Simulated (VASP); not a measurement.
# Zr2Cd (Fmmm) in VASP: a series of runs

Runs on Zr2Cd. Level: PBEsol. Tasks: single point.

Everything below comes from runs of VASP 6.6.1. Logs are shortened: lines on timing, memory, paths and dates and some standing lists are left out, and cuts for length are marked.

## (1) The cell of the first run

The structure is orthorhombic, space group Fmmm (No. 69). The conventional cell has a = 3.345 Å, b = 3.354 Å, c = 10.728 Å, α = 90.00°, β = 90.00°, γ = 90.00°. Within 3.1 Å of Zr (site symmetry mm2) lie 8 Zr at 2.37 to 2.42 Å and 4 Cd at 2.47 Å. Within 3.1 Å of Cd (site symmetry mmm) lie 4 Cd at 2.37 Å and 8 Zr at 2.47 Å.

## (2) Single point, PBEsol (10.03 Å³/atom)

The input, INCAR:

```
ALGO     = Normal         # electronic algorithm
EDIFF    = 1E-6           # SCF threshold, eV
ENCUT    = 520            # plane-wave cutoff, eV
GGA      = PS             # functional
ISIF     = 2              # what is computed and relaxed
ISMEAR   = -1             # smearing method
LASPH    = True           # aspherical terms in the spheres
LCHARG   = True           # write CHGCAR
LELF     = True           # ELF
LREAL    = False          # projectors in reciprocal space
LVHAR    = True         
LWAVE    = False          # write WAVECAR
NBANDS   = 25             # bands
NELM     = 80             # most SCF steps
PREC     = Accurate       # precision mode
SIGMA    = 0.05           # smearing width, eV
```

The input, KPOINTS:

```
k-points
0
Gamma
  12 12 12
```

The input, POSCAR:

```
Zr2Cd
1.0
    0.0000000000      1.6769456282      5.3640452796
    1.6723337224      0.0000000000      5.3640452796
    1.6723337224      1.6769456282      0.0000000000
Zr Cd
2 1
Direct
    0.1688392900      0.1688392900      0.8311607100
    0.8311607100      0.8311607100      0.1688392900
    0.5000000000      0.5000000000      0.5000000000
```

Potentials or basis: VASP PAW PBE potentials, release 64 (Zr_sv, Cd).

The run is started by

```console
$ cat potpaw_PBE.64/Zr_sv/POTCAR potpaw_PBE.64/Cd/POTCAR > POTCAR
$ mpirun -np 1 vasp_std > vasp.out
```

OUTCAR:

```text
EDIFF = 1E-6
   ENCUT = 520
   GGA = PS
   ISIF = 2
   ISMEAR = -1
   LASPH = True
   LREAL = False
   NELM = 80
   PREC = Accurate

 ion  position               nearest neighbor table
   1  0.169  0.169  0.831-   2 2.41   2 2.41   2 2.42   2 2.42   3 2.47   3 2.47   3 2.47   3 2.47
                             3 3.55   2 3.62
   2  0.831  0.831  0.169-   1 2.41   1 2.41   1 2.42   1 2.42   3 2.47   3 2.47   3 2.47   3 2.47
                             3 3.55   1 3.62
   3  0.500  0.500  0.500-   1 2.47   1 2.47   2 2.47   2 2.47   2 2.47   1 2.47   1 2.47   2 2.47
                             1 3.55   2 3.55

  LATTYP: Found a face centered orthorhombic cell.
 ALAT       =     3.3446674448
 B/A-ratio  =     1.0027577664
 C/A-ratio  =     3.2075208481

  Lattice vectors:

 A1 = (   0.0000000000,   1.6769456282,   5.3640452796)
 A2 = (   1.6723337224,   0.0000000000,   5.3640452796)
 A3 = (   1.6723337224,   1.6769456282,   0.0000000000)

Analysis of symmetry for initial positions (statically):
=====================================================================
 Subroutine PRICEL returns:
 Original cell was already a primitive cell.

 Routine SETGRP: Setting up the symmetry group for a
 face centered orthorhombic supercell.

 Subroutine GETGRP returns: Found  8 space group operations
 (whereof  8 operations were pure point group operations)
 out of a pool of  8 trial point group operations.

The static configuration has the point symmetry D_2h.

Analysis of symmetry for dynamics (positions and initial velocities):
=====================================================================
 Subroutine PRICEL returns:
 Original cell was already a primitive cell.

 Routine SETGRP: Setting up the symmetry group for a
 face centered orthorhombic supercell.

 Subroutine GETGRP returns: Found  8 space group operations
 (whereof  8 operations were pure point group operations)
 out of a pool of  8 trial point group operations.

The dynamic configuration has the point symmetry D_2h.

 Subroutine INISYM returns: Found  8 space group operations
 (whereof  8 operations are pure point group operations),
 and found     1 'primitive' translations

----------------------------------------------------------------------------------------

                                     Primitive cell

  volume of cell :      30.0860

  direct lattice vectors                    reciprocal lattice vectors
     0.000000000  1.676945628  5.364045280    -0.298983387  0.298161128  0.093213233
     1.672333722  0.000000000  5.364045280     0.298983387 -0.298161128  0.093213233
     1.672333722  1.676945628  0.000000000     0.298983387  0.298161128 -0.093213233

  length of vectors
     5.620064804  5.618690403  2.368300386     0.432411645  0.432411645  0.432411645

  position of ions in fractional coordinates (direct lattice)
     0.168839290  0.168839290  0.831160710
     0.831160710  0.831160710  0.168839290
     0.500000000  0.500000000  0.500000000

  ion indices of the primitive-cell ions
   primitive index   ion index
                 1           1
                 2           2
                 3           3

----------------------------------------------------------------------------------------

 KPOINTS: k-points

Automatic generation of k-mesh.
 Grid dimensions read from file:
 generate k-points for:   12   12   12

 Generating k-lattice:

  Cartesian coordinates                     Fractional coordinates (reciprocal lattice)
    -0.024915282  0.024846761  0.007767769     0.083333333  0.000000000  0.000000000
     0.024915282 -0.024846761  0.007767769     0.000000000  0.083333333  0.000000000
     0.024915282  0.024846761 -0.007767769     0.000000000  0.000000000  0.083333333

  Length of vectors
     0.036034304  0.036034304  0.036034304

  Shift w.r.t. Gamma in fractional coordinates (k-lattice)
     0.000000000  0.000000000  0.000000000

 Subroutine IBZKPT returns following result:
 ===========================================

 Found    280 irreducible k-points:

 Following reciprocal coordinates:
            Coordinates               Weight
  0.000000  0.000000  0.000000      1.000000
  0.083333  0.000000  0.000000      8.000000
  0.166667 -0.000000  0.000000      8.000000
  0.250000 -0.000000  0.000000      8.000000
  0.333333  0.000000  0.000000      8.000000
  0.416667 -0.000000 -0.000000      8.000000
[... 16 lines left out ...]
  0.500000  0.166667  0.000000      8.000000
 -0.416667  0.166667  0.000000      8.000000
 [... further k-points ...]
   k-points           NKPTS =    280   k-points in BZ     NKDIM =    280   number of bands    NBANDS=     25
   number of dos      NEDOS =    301   number of ions     NIONS =      3
   total plane-waves  NPLWV =  31752
   dimension x,y,z NGX =    42 NGY =   42 NGZ =   18
   dimension x,y,z NGXF=    84 NGYF=   84 NGZF=   36
   ions per type =               2   1
   NGX,Y,Z   is equivalent  to a cutoff of  12.42, 12.43, 12.64 a.u.
   NGXF,Y,Z  is equivalent  to a cutoff of  24.85, 24.85, 25.27 a.u.
 SYSTEM =  unknown system
   PREC   = accura    normal or accurate (medium, high low for compatibility)
   ISTART =      0    job   : 0-new  1-cont  2-samecut
   ICHARG =      2    charge: 1-file 2-atom 10-const
   ISPIN  =      1    spin polarized calculation?
   LNONCOLLINEAR =      F non collinear calculations
   LSORBIT =      F    spin-orbit coupling
   LASPH  =      T    aspherical Exc in radial PAW
   ENCUT  =  520.0 eV  38.22 Ry    6.18 a.u.  10.45 10.45  4.40*2*pi/ulx,y,z
   NELM   =     80;   NELMIN=  2; NELMDL= -5     # of ELM steps
   EDIFF  = 0.1E-05   stopping-criterion for ELM
   LREAL  =      F    real-space projection
   EDIFFG = 0.1E-04   stopping-criterion for IOM
   NSW    =      0    number of steps for IOM
   IBRION =     -1    ionic relax: 0-MD 1-quasi-New 2-CG
   NFREE  =      0    steps in history (QN), initial steepest desc. (CG)
   ISIF   =      2    stress and relaxation
   ISYM   =      2    0-nonsym 1-usesym 2-fastsym
   POTIM  = 0.5000    time-step for ionic-motion
   TEBEG  =    0.0;   TEEND  =   0.0 temperature during run
   PSTRESS=    0.0 pullay stress
   NELECT =      36.0000    total number of electrons
   NUPDOWN=      -1.0000    fix difference up-down
   EMIN   =  10.00;   EMAX   =-10.00  energy-range for DOS
   EFERMI =   0.00;   METHOD = LEGACY
   ISMEAR =    -1;   SIGMA  =   0.05  broadening in eV -4-tet -1-fermi 0-gaus
   EFERMI_NEDOS =   21; number of points for ismear=-14 and -15
   IALGO  =     38    algorithm
   IMIX   =      4    mixing-type and parameters
     AMIX     =   0.40;   BMIX     =  1.00
     AMIX_MAG =   1.60;   BMIX_MAG =  1.00
  volume/ion in A,a.u.               =      10.03        67.68
  Fermi-wavevector in a.u.,A,eV,Ry     =   1.738018  3.284377 41.099197  3.020706
  Thomas-Fermi vector in A             =   2.811130
   LORBIT       =      0    0 simple, 1 ext, 2 COOP (PROOUT), +10 PAW based schemes
   GGA     = PS    functional components
   LHFCALC =     F    Hartree Fock is set to
   AEXX    =    0.0000 exact exchange contribution
   IVDW    =     0    specifies the selected vdW correction
   LEPSILON=     F    determine dielectric tensor
   LRPA    =     F    only Hartree local field effects (RPA)
 non-spin polarized calculation
  energy-cutoff  :      520.00
  volume of cell :       30.09
 maximum number of plane-waves:       828
 NGX is ok and might be reduce to    42
   NGX = 21   NGY = 21   NGZ =  9

 number of electron      35.9999994 magnetization

 Free energy of the ion-electron system (eV)
  ---------------------------------------------------
  ext. energy  EPLUGINS =         0.00000000
  ---------------------------------------------------
  free energy    TOTEN  =        -1.40237464 eV

  energy without entropy =       -1.39390095  energy(sigma->0) =       -1.39813779

 E-fermi :  18.6949     XC(G=0): -15.7953

 val. band max:       18.6837548353   @ k =   0.3333   0.0000   0.3333
 cond. band min:      18.7056404561   @ k =   0.0000   0.3333   0.3333
 fundamental gap:      0.0218856208
 Fermi energy:        18.6949212906

 k-point     1 :       0.0000    0.0000    0.0000
  band No.  band energies     occupation
      1     -31.6895      2.00000
      2     -29.8301      2.00000
      3     -11.3292      2.00000
      4      -6.9678      2.00000
      5      -6.6198      2.00000
      6      -6.5963      2.00000
[... 17 lines left out ...]
     24      25.6311      0.00000
     25      27.3059      0.00000

 k-point     2 :       0.0833    0.0000    0.0000
  band No.  band energies     occupation
      1     -31.5996      2.00000
      2     -29.7856      2.00000
      3     -11.2395      2.00000
      4      -7.5696      2.00000
      5      -6.5422      2.00000
      6      -6.5014      2.00000
[... 17 lines left out ...]
     24      26.9877      0.00000
     25      27.4417      0.00000

 k-point     3 :       0.1667   -0.0000    0.0000
  band No.  band energies     occupation
      1     -31.3405      2.00000
      2     -29.6674      2.00000
      3     -11.0098      2.00000
      4      -8.7957      2.00000
      5      -6.7045      2.00000
      6      -6.5078      2.00000
[... 17 lines left out ...]
     24      27.5132      0.00000
     25      27.9680      0.00000

 k-point     4 :       0.2500   -0.0000    0.0000
  band No.  band energies     occupation
      1     -30.9456      2.00000
      2     -29.5208      2.00000
      3     -10.8189      2.00000
      4     -10.1803      2.00000
      5      -7.9396      2.00000
      6      -6.6428      2.00000
[... 17 lines left out ...]
     24      26.3539      0.00000
     25      28.1901      0.00000
[... 477 lines left out ...]
 k-point    22 :       0.4167    0.1667   -0.0000
  band No.  band energies     occupation
      1     -30.9399      2.00000
      2     -29.5280      2.00000
      3     -10.7928      2.00000
      4     -10.2450      2.00000
      5      -7.8458      2.00000
      6      -6.6702      2.00000
[... 17 lines left out ...]
     24      25.7993      0.00000
     25      28.2867      0.00000

 k-point    23 :       0.5000    0.1667    0.0000
  band No.  band energies     occupation
      1     -30.4718      2.00000
      2     -29.4194      2.00000
      3     -11.4189      2.00000
      4     -11.1142      2.00000
      5      -8.3644      2.00000
      6      -6.8612      2.00000
[... 17 lines left out ...]
     24      26.1154      0.00000
     25      27.8999      0.00000

 k-point    24 :      -0.4167    0.1667    0.0000
  band No.  band energies     occupation
      1     -30.0092      2.00000
      2     -29.4370      2.00000
      3     -12.1231      2.00000
      4     -11.7692      2.00000
      5      -8.1641      2.00000
      6      -7.2014      2.00000
[... 17 lines left out ...]
     24      27.2759      0.00000
     25      27.6189      0.00000

 [... further k-points ...]
[... 5 lines left out ...]
  --------------------------------------------------------------------------------------
  -------------------------------------------------------------------------------------
  Total       59.8024171     59.9386631     69.4992419      0.0000000      0.0000000      0.0000000
  in kB     3184.6738398   3191.9293847   3701.0614005      0.0000000      0.0000000      0.0000000
  external PRESSURE =    3359.2215417 kB  Pullay stress =       0.0000000 kB

 VOLUME and BASIS-vectors are now :
 -----------------------------------------------------------------------------
  energy-cutoff  :      520.00
  volume of cell :       30.09
      direct lattice vectors                 reciprocal lattice vectors
     0.000000000  1.676945628  5.364045280    -0.298983387  0.298161128  0.093213233
     1.672333722  0.000000000  5.364045280     0.298983387 -0.298161128  0.093213233
     1.672333722  1.676945628  0.000000000     0.298983387  0.298161128 -0.093213233

 POSITION                                       TOTAL-FORCE (eV/Angst)
 -----------------------------------------------------------------------------------
      1.67233      1.67695      1.81132        -0.000000     -0.000000     -1.137455
      1.67233      1.67695      8.91677        -0.000000     -0.000000      1.137455
      1.67233      1.67695      5.36405         0.000000      0.000000     -0.000000
 -----------------------------------------------------------------------------------
    total drift:                                0.000000      0.000000      0.000000

  FREE ENERGIE OF THE ION-ELECTRON SYSTEM (eV)
  ---------------------------------------------------
  free  energy   TOTEN  =        -1.4023746351 eV

  energy  without entropy=       -1.3939009541  energy(sigma->0) =       -1.39813779
```

Wall time 3.3 min (1 thread of Intel Xeon Platinum 8488C (Sapphire Rapids), shared host); peak memory 0.31 GiB.

What came out:

```
Free energy            : -1.4024 eV
Pressure               : 335.9 GPa
Largest force          : 1.137 eV/Å
Band gap on the k mesh : zero (bands 18 and 19 overlap by 1.09 eV)
```

Forces on the atoms (eV/Å):
```
Zr   0.000  0.000 -1.137
Zr   0.000  0.000  1.137
Cd   0.000  0.000  0.000
```

Stress tensor (GPa, compression positive):
```
318.47   0.00   0.00
  0.00 319.19   0.00
  0.00   0.00 370.11
```

Caveat: the stress differs along the axes, from 318 to 370 GPa; the PAW data sets were made with another functional, which shifts forces and pressure a little.

## (3) Single point, PBEsol (16.71 Å³/atom)

This run uses another cell than the first one, of 16.71 Å³/atom.

The input, INCAR:

```
PREC = Accurate ; ENCUT = 520
EDIFF = 1E-6 ; ISMEAR = -1
SIGMA = 0.05 ; LREAL = F
LASPH = T ; NELM = 60
ALGO = Normal ; ISIF = 2
LWAVE = F ; LCHARG = F
GGA = PS ; NBANDS = 25
```

The input, KPOINTS:

```
Automatic mesh
0
Gamma
  12 12 12
```

The input, POSCAR:

```
Zr2Cd
1.0
    0.0000000000      1.9882388923      6.3597789133
    1.9827708733      0.0000000000      6.3597789133
    1.9827708733      1.9882388923      0.0000000000
Zr Cd
2 1
Direct
    0.1688392900      0.1688392900      0.8311607100
    0.8311607100      0.8311607100      0.1688392900
    0.5000000000      0.5000000000      0.5000000000
```

Potentials or basis: VASP PAW PBE potentials, release 64 (Zr_sv, Cd).

The run is started by

```console
$ cat potpaw_PBE.64/Zr_sv/POTCAR potpaw_PBE.64/Cd/POTCAR > POTCAR
$ mpirun -np 1 vasp_std > vasp.out
```

OUTCAR:

```text
PREC = Accurate
   ENCUT = 520
   EDIFF = 1E-6
   ISMEAR = -1
   LREAL = F
   LASPH = T
   NELM = 60
   ISIF = 2
   GGA = PS

 ion  position               nearest neighbor table
   1  0.169  0.169  0.831-   2 2.86   2 2.86   2 2.87   2 2.87   3 2.92   3 2.92   3 2.93   3 2.93

   2  0.831  0.831  0.169-   1 2.86   1 2.86   1 2.87   1 2.87   3 2.92   3 2.92   3 2.93   3 2.93

   3  0.500  0.500  0.500-   1 2.92   1 2.92   2 2.92   2 2.92   2 2.93   1 2.93   1 2.93   2 2.93

  LATTYP: Found a face centered orthorhombic cell.
 ALAT       =     3.9655417466
 B/A-ratio  =     1.0027577665
 C/A-ratio  =     3.2075208482

  Lattice vectors:

 A1 = (   0.0000000000,   1.9882388923,   6.3597789133)
 A2 = (   1.9827708733,   0.0000000000,   6.3597789133)
 A3 = (   1.9827708733,   1.9882388923,   0.0000000000)

Analysis of symmetry for initial positions (statically):
=====================================================================
 Subroutine PRICEL returns:
 Original cell was already a primitive cell.

 Routine SETGRP: Setting up the symmetry group for a
 face centered orthorhombic supercell.
[... 162 lines left out ...]
  ---------------------------------------------------
  ext. energy  EPLUGINS =         0.00000000
  ---------------------------------------------------
  free energy    TOTEN  =       -18.40817946 eV

  energy without entropy =      -18.39458802  energy(sigma->0) =      -18.40138374

 E-fermi :  10.1313     XC(G=0): -12.7722

 val. band max:       10.1303810974   @ k =   0.5000   0.1667   0.0000
 cond. band min:      10.1335422795   @ k =   0.1667   0.5000   0.0833
 fundamental gap:      0.0031611821
 Fermi energy:        10.1313260482

 k-point     1 :       0.0000    0.0000    0.0000
  band No.  band energies     occupation
      1     -38.1182      2.00000
      2     -37.7687      2.00000
      3     -16.8507      2.00000
      4     -15.5570      2.00000
      5     -15.4816      2.00000
      6     -15.4742      2.00000
[... 661 lines left out ...]
     24      15.4784      0.00000
     25      16.0547      0.00000

 [... further k-points ...]
[... 5 lines left out ...]
  --------------------------------------------------------------------------------------
  -------------------------------------------------------------------------------------
  Total       11.1262710     11.1212854     13.9383072      0.0000000      0.0000000      0.0000000
  in kB      355.5061412    355.3468425    445.3562025      0.0000000      0.0000000      0.0000000
  external PRESSURE =     385.4030621 kB  Pullay stress =       0.0000000 kB

 VOLUME and BASIS-vectors are now :
 -----------------------------------------------------------------------------
  energy-cutoff  :      520.00
  volume of cell :       50.14
      direct lattice vectors                 reciprocal lattice vectors
     0.000000000  1.988238892  6.359778913    -0.252172355  0.251478835  0.078619085
     1.982770873  0.000000000  6.359778913     0.252172355 -0.251478835  0.078619085
     1.982770873  1.988238892  0.000000000     0.252172355  0.251478835 -0.078619085

 POSITION                                       TOTAL-FORCE (eV/Angst)
 -----------------------------------------------------------------------------------
      1.98277      1.98824      2.14756         0.000000      0.000000     -1.226622
      1.98277      1.98824     10.57200         0.000000      0.000000      1.226622
      1.98277      1.98824      6.35978         0.000000      0.000000      0.000000
 -----------------------------------------------------------------------------------
    total drift:                                0.000000      0.000000      0.000000

  FREE ENERGIE OF THE ION-ELECTRON SYSTEM (eV)
  ---------------------------------------------------
  free  energy   TOTEN  =       -18.4081794554 eV

  energy  without entropy=      -18.3945880173  energy(sigma->0) =      -18.40138374
```

Wall time 7.2 min (1 thread of Intel Xeon Platinum 8488C (Sapphire Rapids), shared host); peak memory 0.46 GiB.

What came out:

| Quantity | Value |
| --- | --- |
| Free energy | -18.4082 eV |
| Pressure | 38.5 GPa |
| Largest force | 1.227 eV/Å |
| Band gap on the k mesh | zero (bands 18 and 19 overlap by 1.14 eV) |

Forces on the atoms (eV/Å):
```
Zr   0.000  0.000 -1.227
Zr   0.000  0.000  1.227
Cd   0.000  0.000  0.000
```

Caveat: the stress differs along the axes, from 36 to 45 GPa; the PAW data sets were made with another functional, which shifts forces and pressure a little.

The gap in the log of VASP goes by the Fermi energy; the results here count the filled bands.